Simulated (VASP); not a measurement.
# MoPd (R-3m) in VASP: single point with r2SCAN

Aim: the single point of MoPd with r2SCAN.

All numbers are computed with VASP 6.6.1; they aren't measurements. Logs are shortened: lines on timing, memory, paths and dates and some standing lists are left out, and cuts for length are marked.

### Step 1. The cell of the first run

The structure is trigonal, space group R-3m (No. 166). The conventional cell has a = 2.752 Å, b = 2.752 Å, c = 13.818 Å, α = 90.00°, β = 90.00°, γ = 120.00°. Within 3.6 Å of Mo (site symmetry -3m) lie 6 Mo at 2.75 Å and 6 Pd at 2.80 Å. Within 3.6 Å of Pd (site symmetry -3m) lie 6 Pd at 2.75 Å and 6 Mo at 2.80 Å.

### Step 2. Single point, r2SCAN

Input file POSCAR:

```
MoPd
1.0
    1.3760686372      0.7944734328      4.6059463631
   -1.3760686372      0.7944734328      4.6059463631
    0.0000000000     -1.5889473615      4.6059462776
Mo Pd
1 1
Direct
    0.0000000000      0.0000000000      0.0000000000
    0.5000000000      0.5000000000      0.5000000000
```

Input file INCAR.step1:

```
  ALGO = Normal
  EDIFF = 1E-4
  ENCUT = 520
  GGA = PE
  ISMEAR = -1
  LASPH = True
  LCHARG = False
  LREAL = False
  LWAVE = True
  NBANDS = 19
  NELM = 80
  PREC = Accurate
  SIGMA = 0.1
```

Input file INCAR.step2:

```
  ALGO = Normal
  EDIFF = 1E-6
  ENCUT = 520
  ISIF = 2
  ISMEAR = -1
  ISTART = 1
  LASPH = True
  LCHARG = False
  LMIXTAU = True
  LREAL = False
  LWAVE = False
  METAGGA = R2SCAN
  NBANDS = 19
  NELM = 80
  PREC = Accurate
  SIGMA = 0.1
```

Input file KPOINTS:

```
k-points
0
Gamma
  18 18 18
```

Potentials or basis: VASP PAW PBE potentials, release 64 (Mo_sv, Pd).

Launch:

```console
$ cat potpaw_PBE.64/Mo_sv/POTCAR potpaw_PBE.64/Pd/POTCAR > POTCAR
$ cp INCAR.step1 INCAR
$ mpirun -np 1 vasp_std > vasp.out
$ cp INCAR.step2 INCAR
$ mpirun -np 1 vasp_std > vasp.out
```

OUTCAR:

```text
EDIFF = 1E-6
   ENCUT = 520
   ISIF = 2
   ISMEAR = -1
   ISTART = 1
   LASPH = True
   LREAL = False
   METAGGA = R2SCAN
   NELM = 80
   PREC = Accurate

 ion  position               nearest neighbor table
   1  0.000  0.000  0.000-   2 2.80   2 2.80   2 2.80   2 2.80   2 2.80   2 2.80
   2  0.500  0.500  0.500-   1 2.80   1 2.80   1 2.80   1 2.80   1 2.80   1 2.80

  LATTYP: Found a trigonal (rhomboedric) cell.
 ALAT       =     4.8723192454
 COS(alpha) =     0.8404713405

  Lattice vectors:

 A1 = (   1.3760686372,   0.7944734328,   4.6059463631)
 A2 = (  -1.3760686372,   0.7944734328,   4.6059463631)
 A3 = (   0.0000000000,  -1.5889473615,   4.6059462776)

Analysis of symmetry for initial positions (statically):
=====================================================================
 Subroutine PRICEL returns:
 Original cell was already a primitive cell.

 Routine SETGRP: Setting up the symmetry group for a
 trigonal (rhombohedral) supercell.

 Subroutine GETGRP returns: Found 12 space group operations
 (whereof 12 operations were pure point group operations)
 out of a pool of 12 trial point group operations.

The static configuration has the point symmetry D_3d.

Analysis of symmetry for dynamics (positions and initial velocities):
=====================================================================
 Subroutine PRICEL returns:
 Original cell was already a primitive cell.

 Routine SETGRP: Setting up the symmetry group for a
 trigonal (rhombohedral) supercell.

 Subroutine GETGRP returns: Found 12 space group operations
 (whereof 12 operations were pure point group operations)
 out of a pool of 12 trial point group operations.

The dynamic configuration has the point symmetry D_3d.

 Subroutine INISYM returns: Found 12 space group operations
 (whereof 12 operations are pure point group operations),
 and found     1 'primitive' translations

----------------------------------------------------------------------------------------

                                     Primitive cell

  volume of cell :      30.2127

  direct lattice vectors                    reciprocal lattice vectors
     1.376068637  0.794473433  4.605946363     0.363353968  0.209782509  0.072370224
    -1.376068637  0.794473433  4.605946363    -0.363353968  0.209782509  0.072370224
     0.000000000 -1.588947362  4.605946278     0.000000000 -0.419565025  0.072370201

  length of vectors
     4.872319245  4.872319245  4.872319245     0.425760797  0.425760797  0.425760797

  position of ions in fractional coordinates (direct lattice)
     0.000000000  0.000000000  0.000000000
     0.500000000  0.500000000  0.500000000

  ion indices of the primitive-cell ions
   primitive index   ion index
                 1           1
                 2           2

----------------------------------------------------------------------------------------

 KPOINTS: k-points

Automatic generation of k-mesh.
 Grid dimensions read from file:
 generate k-points for:   18   18   18

 Generating k-lattice:

  Cartesian coordinates                     Fractional coordinates (reciprocal lattice)
     0.020186332  0.011654584  0.004020568     0.055555556  0.000000000  0.000000000
    -0.020186332  0.011654584  0.004020568     0.000000000  0.055555556  0.000000000
     0.000000000 -0.023309168  0.004020567     0.000000000  0.000000000  0.055555556

  Length of vectors
     0.023653378  0.023653378  0.023653378

  Shift w.r.t. Gamma in fractional coordinates (k-lattice)
     0.000000000  0.000000000  0.000000000

 Subroutine IBZKPT returns following result:
 ===========================================

 Found    580 irreducible k-points:

 Following reciprocal coordinates:
            Coordinates               Weight
  0.000000  0.000000  0.000000      1.000000
  0.055556  0.000000  0.000000      6.000000
  0.111111  0.000000  0.000000      6.000000
  0.166667 -0.000000  0.000000      6.000000
  0.222222 -0.000000  0.000000      6.000000
  0.277778 -0.000000 -0.000000      6.000000
[... 16 lines left out ...]
 -0.277778  0.055556  0.000000     12.000000
 -0.222222  0.055556 -0.000000     12.000000
 [... further k-points ...]
   k-points           NKPTS =    580   k-points in BZ     NKDIM =    580   number of bands    NBANDS=     19
   number of dos      NEDOS =    301   number of ions     NIONS =      2
   total plane-waves  NPLWV =  46656
   dimension x,y,z NGX =    36 NGY =   36 NGZ =   36
   dimension x,y,z NGXF=    72 NGYF=   72 NGZF=   72
   ions per type =               1   1
   NGX,Y,Z   is equivalent  to a cutoff of  12.28, 12.28, 12.28 a.u.
   NGXF,Y,Z  is equivalent  to a cutoff of  24.57, 24.57, 24.57 a.u.
 SYSTEM =  unknown system
   PREC   = accura    normal or accurate (medium, high low for compatibility)
   ISTART =      1    job   : 0-new  1-cont  2-samecut
   ICHARG =      0    charge: 1-file 2-atom 10-const
   ISPIN  =      1    spin polarized calculation?
   LNONCOLLINEAR =      F non collinear calculations
   LSORBIT =      F    spin-orbit coupling
   LASPH  =      T    aspherical Exc in radial PAW
   ENCUT  =  520.0 eV  38.22 Ry    6.18 a.u.   9.06  9.06  9.06*2*pi/ulx,y,z
   NELM   =     80;   NELMIN=  2; NELMDL=  0     # of ELM steps
   EDIFF  = 0.1E-05   stopping-criterion for ELM
   LREAL  =      F    real-space projection
   EDIFFG = 0.1E-04   stopping-criterion for IOM
   NSW    =      0    number of steps for IOM
   IBRION =     -1    ionic relax: 0-MD 1-quasi-New 2-CG
   NFREE  =      0    steps in history (QN), initial steepest desc. (CG)
   ISIF   =      2    stress and relaxation
   ISYM   =      2    0-nonsym 1-usesym 2-fastsym
   POTIM  = 0.5000    time-step for ionic-motion
   TEBEG  =    0.0;   TEEND  =   0.0 temperature during run
   PSTRESS=    0.0 pullay stress
   NELECT =      24.0000    total number of electrons
   NUPDOWN=      -1.0000    fix difference up-down
   EMIN   =  10.00;   EMAX   =-10.00  energy-range for DOS
   EFERMI =   0.00;   METHOD = LEGACY
   ISMEAR =    -1;   SIGMA  =   0.10  broadening in eV -4-tet -1-fermi 0-gaus
   EFERMI_NEDOS =   21; number of points for ismear=-14 and -15
   IALGO  =     38    algorithm
   IMIX   =      4    mixing-type and parameters
     AMIX     =   0.40;   BMIX     =  1.00
     AMIX_MAG =   1.60;   BMIX_MAG =  1.00
  volume/ion in A,a.u.               =      15.11       101.94
  Fermi-wavevector in a.u.,A,eV,Ry     =   1.516173  2.865151 31.276797  2.298780
  Thomas-Fermi vector in A             =   2.625598
   LORBIT       =      0    0 simple, 1 ext, 2 COOP (PROOUT), +10 PAW based schemes
   METAGGA = R2SCAN    functional components
   LHFCALC =     F    Hartree Fock is set to
   AEXX    =    0.0000 exact exchange contribution
   IVDW    =     0    specifies the selected vdW correction
   LEPSILON=     F    determine dielectric tensor
   LRPA    =     F    only Hartree local field effects (RPA)
 non-spin polarized calculation
  energy-cutoff  :      520.00
  volume of cell :       30.21
 maximum number of plane-waves:       826
   NGX = 19   NGY = 19   NGZ = 19

 number of electron      24.0000000 magnetization

 Free energy of the ion-electron system (eV)
  ---------------------------------------------------
  ext. energy  EPLUGINS =         0.00000000
  ---------------------------------------------------
  free energy    TOTEN  =       -48.78670324 eV

  energy without entropy =      -48.72066376  energy(sigma->0) =      -48.75368350

 E-fermi :  11.4821     XC(G=0): -14.5008

 val. band max:       11.4801981702   @ k =   0.4444   0.1667   0.0000
 cond. band min:      11.4830622087   @ k =  -0.3333   0.2222   0.0000
 fundamental gap:      0.0028640385
 Fermi energy:        11.4821383686

 k-point     1 :       0.0000    0.0000    0.0000
  band No.  band energies     occupation
      1     -51.5514      2.00000
      2     -24.9988      2.00000
      3     -24.0970      2.00000
      4     -24.0970      2.00000
      5       3.6645      2.00000
      6       5.5590      2.00000
[... 11 lines left out ...]
     18      25.6026      0.00000
     19      27.1269      0.00000

 k-point     2 :       0.0556    0.0000    0.0000
  band No.  band energies     occupation
      1     -51.5447      2.00000
      2     -24.9928      2.00000
      3     -24.1405      2.00000
      4     -24.1067      2.00000
      5       3.7818      2.00000
      6       5.6501      2.00000
[... 11 lines left out ...]
     18      25.8747      0.00000
     19      27.2828      0.00000

 k-point     3 :       0.1111    0.0000    0.0000
  band No.  band energies     occupation
      1     -51.5254      2.00000
      2     -24.9756      2.00000
      3     -24.2648      2.00000
      4     -24.1347      2.00000
      5       4.1216      2.00000
      6       5.9049      2.00000
[... 11 lines left out ...]
     18      26.6105      0.00000
     19      27.6933      0.00000

 k-point     4 :       0.1667   -0.0000    0.0000
  band No.  band energies     occupation
      1     -51.4958      2.00000
      2     -24.9491      2.00000
      3     -24.4524      2.00000
      4     -24.1773      2.00000
      5       4.6453      2.00000
      6       6.2615      2.00000
[... 11 lines left out ...]
     18      27.3199      0.00000
     19      28.2083      0.00000

 k-point     5 :       0.2222   -0.0000    0.0000
  band No.  band energies     occupation
      1     -51.4592      2.00000
      2     -24.9164      2.00000
      3     -24.6779      2.00000
      4     -24.2291      2.00000
      5       5.2768      2.00000
      6       6.5780      2.00000
[... 11 lines left out ...]
     18      26.3464      0.00000
     19      28.3177      0.00000
[... 334 lines left out ...]
      2     -25.3570      2.00000
      3     -24.8086      2.00000
      4     -24.4172      2.00000
      5       6.1200      2.00000
      6       6.7031      2.00000
[... 11 lines left out ...]
     18      24.4822      0.00000
     19      24.6813      0.00000

 k-point    22 :      -0.3333    0.0556    0.0000
  band No.  band energies     occupation
      1     -51.3641      2.00000
      2     -25.2172      2.00000
      3     -24.8310      2.00000
      4     -24.3805      2.00000
      5       6.1850      2.00000
      6       6.7743      2.00000
[... 11 lines left out ...]
     18      23.6421      0.00000
     19      25.8910      0.00000

 k-point    23 :      -0.2778    0.0556    0.0000
  band No.  band energies     occupation
      1     -51.3980      2.00000
      2     -25.0261      2.00000
      3     -24.8612      2.00000
      4     -24.3307      2.00000
      5       6.1007      2.00000
      6       6.7159      2.00000
[... 11 lines left out ...]
     18      24.0642      0.00000
     19      26.8992      0.00000

 k-point    24 :      -0.2222    0.0556   -0.0000
  band No.  band energies     occupation
      1     -51.4362      2.00000
      2     -24.8953      2.00000
      3     -24.8048      2.00000
      4     -24.2736      2.00000
      5       5.6284      2.00000
      6       6.6834      2.00000
[... 11 lines left out ...]
     18      25.6579      0.00000
     19      27.7405      0.00000

 [... further k-points ...]

------------------------ aborting loop because EDIFF is reached ----------------------------------------

  FORCE on cell =-STRESS in cart. coord.  units (eV):
  Direction    XX          YY          ZZ          XY          YZ          ZX
  --------------------------------------------------------------------------------------
  -------------------------------------------------------------------------------------
  Total        0.1001467      0.1001467      0.3201091      0.0000000     -0.0000000      0.0000000
  in kB        5.3107679      5.3107679     16.9753566      0.0000000     -0.0000004      0.0000000
  external PRESSURE =       9.1989641 kB  Pullay stress =       0.0000000 kB

 VOLUME and BASIS-vectors are now :
 -----------------------------------------------------------------------------
  energy-cutoff  :      520.00
  volume of cell :       30.21
      direct lattice vectors                 reciprocal lattice vectors
     1.376068637  0.794473433  4.605946363     0.363353968  0.209782509  0.072370224
    -1.376068637  0.794473433  4.605946363    -0.363353968  0.209782509  0.072370224
     0.000000000 -1.588947362  4.605946278     0.000000000 -0.419565025  0.072370201

 POSITION                                       TOTAL-FORCE (eV/Angst)
 -----------------------------------------------------------------------------------
      0.00000      0.00000      0.00000        -0.000000     -0.000000      0.000000
      0.00000     -0.00000      6.90892         0.000000      0.000000     -0.000000
 -----------------------------------------------------------------------------------
    total drift:                                0.000000     -0.000000      0.000000

  FREE ENERGIE OF THE ION-ELECTRON SYSTEM (eV)
  ---------------------------------------------------
  free  energy   TOTEN  =       -48.7867032355 eV

  energy  without entropy=      -48.7206637641  energy(sigma->0) =      -48.75368350
```

It took 14 min on 1 thread of Intel Xeon 6975P-C (Granite Rapids), shared host; peak memory 0.49 GiB.

Results:

```yaml
Free_energy: -48.7867 eV
Pressure: 0.9 GPa
Band_gap_on_the_k_mesh: zero (bands 12 and 13 overlap by 2.61 eV)
```

Caveat: the PAW data sets were made with another functional, which shifts forces and pressure a little.
